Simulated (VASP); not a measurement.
**AlRh in VASP: the effect of strain**

Crystal: AlRh.

```xyz
2
Lattice="2.8582 0.0000 0.0000 0.0000 2.9773 0.0000 0.0000 0.0000 2.9773" Properties=species:S:1:pos:R:3 pbc="T T T"
Rh    1.4291    1.4887    1.4887
Al    0.0000    0.0000    0.0000
```

The cell comes from a database or a generator and needn't be the stable form of this composition.

The cell isn't the ideal one: strain = -0.04.

Alike in all runs:

* Program: VASP 6.6.1
* Task: relaxation of the atoms
* Functional: PBE
* Potentials or basis: VASP PAW PBE potentials, release 64 (Rh_pv, Al)
* Cutoff: 520 eV
* k mesh: 9 × 9 × 9
* Occupations: fermi-dirac, width 0.05 eV
* Spin: no spin polarisation
* Strain kind: uniaxial_x
* Further INCAR settings: ALGO = Normal; EDIFF = 1e-07; IBRION = 2; EDIFFG = -0.02; NSW = 40

Each run relaxes the cell or the atoms first.

```csv
strain,pressure (GPa)
-0.04,14.9
-0.02,9.6
-0.01,7.1
0,4.9
0.01,?
0.02,0.8
0.04,-2.7
```

**Question.** What does the run with strain 0.01 give?

**Answer.** Pressure 2.8 GPa.

Worked out: A parabola through the other rows of the pressure, of slope -205 GPa per unit of strain there, gives 2.8 GPa, against the run's 2.8.

Caveats: the relaxation stopped at its first step, so nothing moved.

Run times: 7 timed runs behind this (PBE relaxation; inputs of 2 atoms) took 7 to 13 s of wall time each (median 12 s), on one MPI rank of Intel Xeon Platinum 8259CL (Skylake/Cascade Lake). Launch command: `mpirun -np 1 vasp_std > vasp.out`. The hosts were shared with other jobs, which can slow a run.
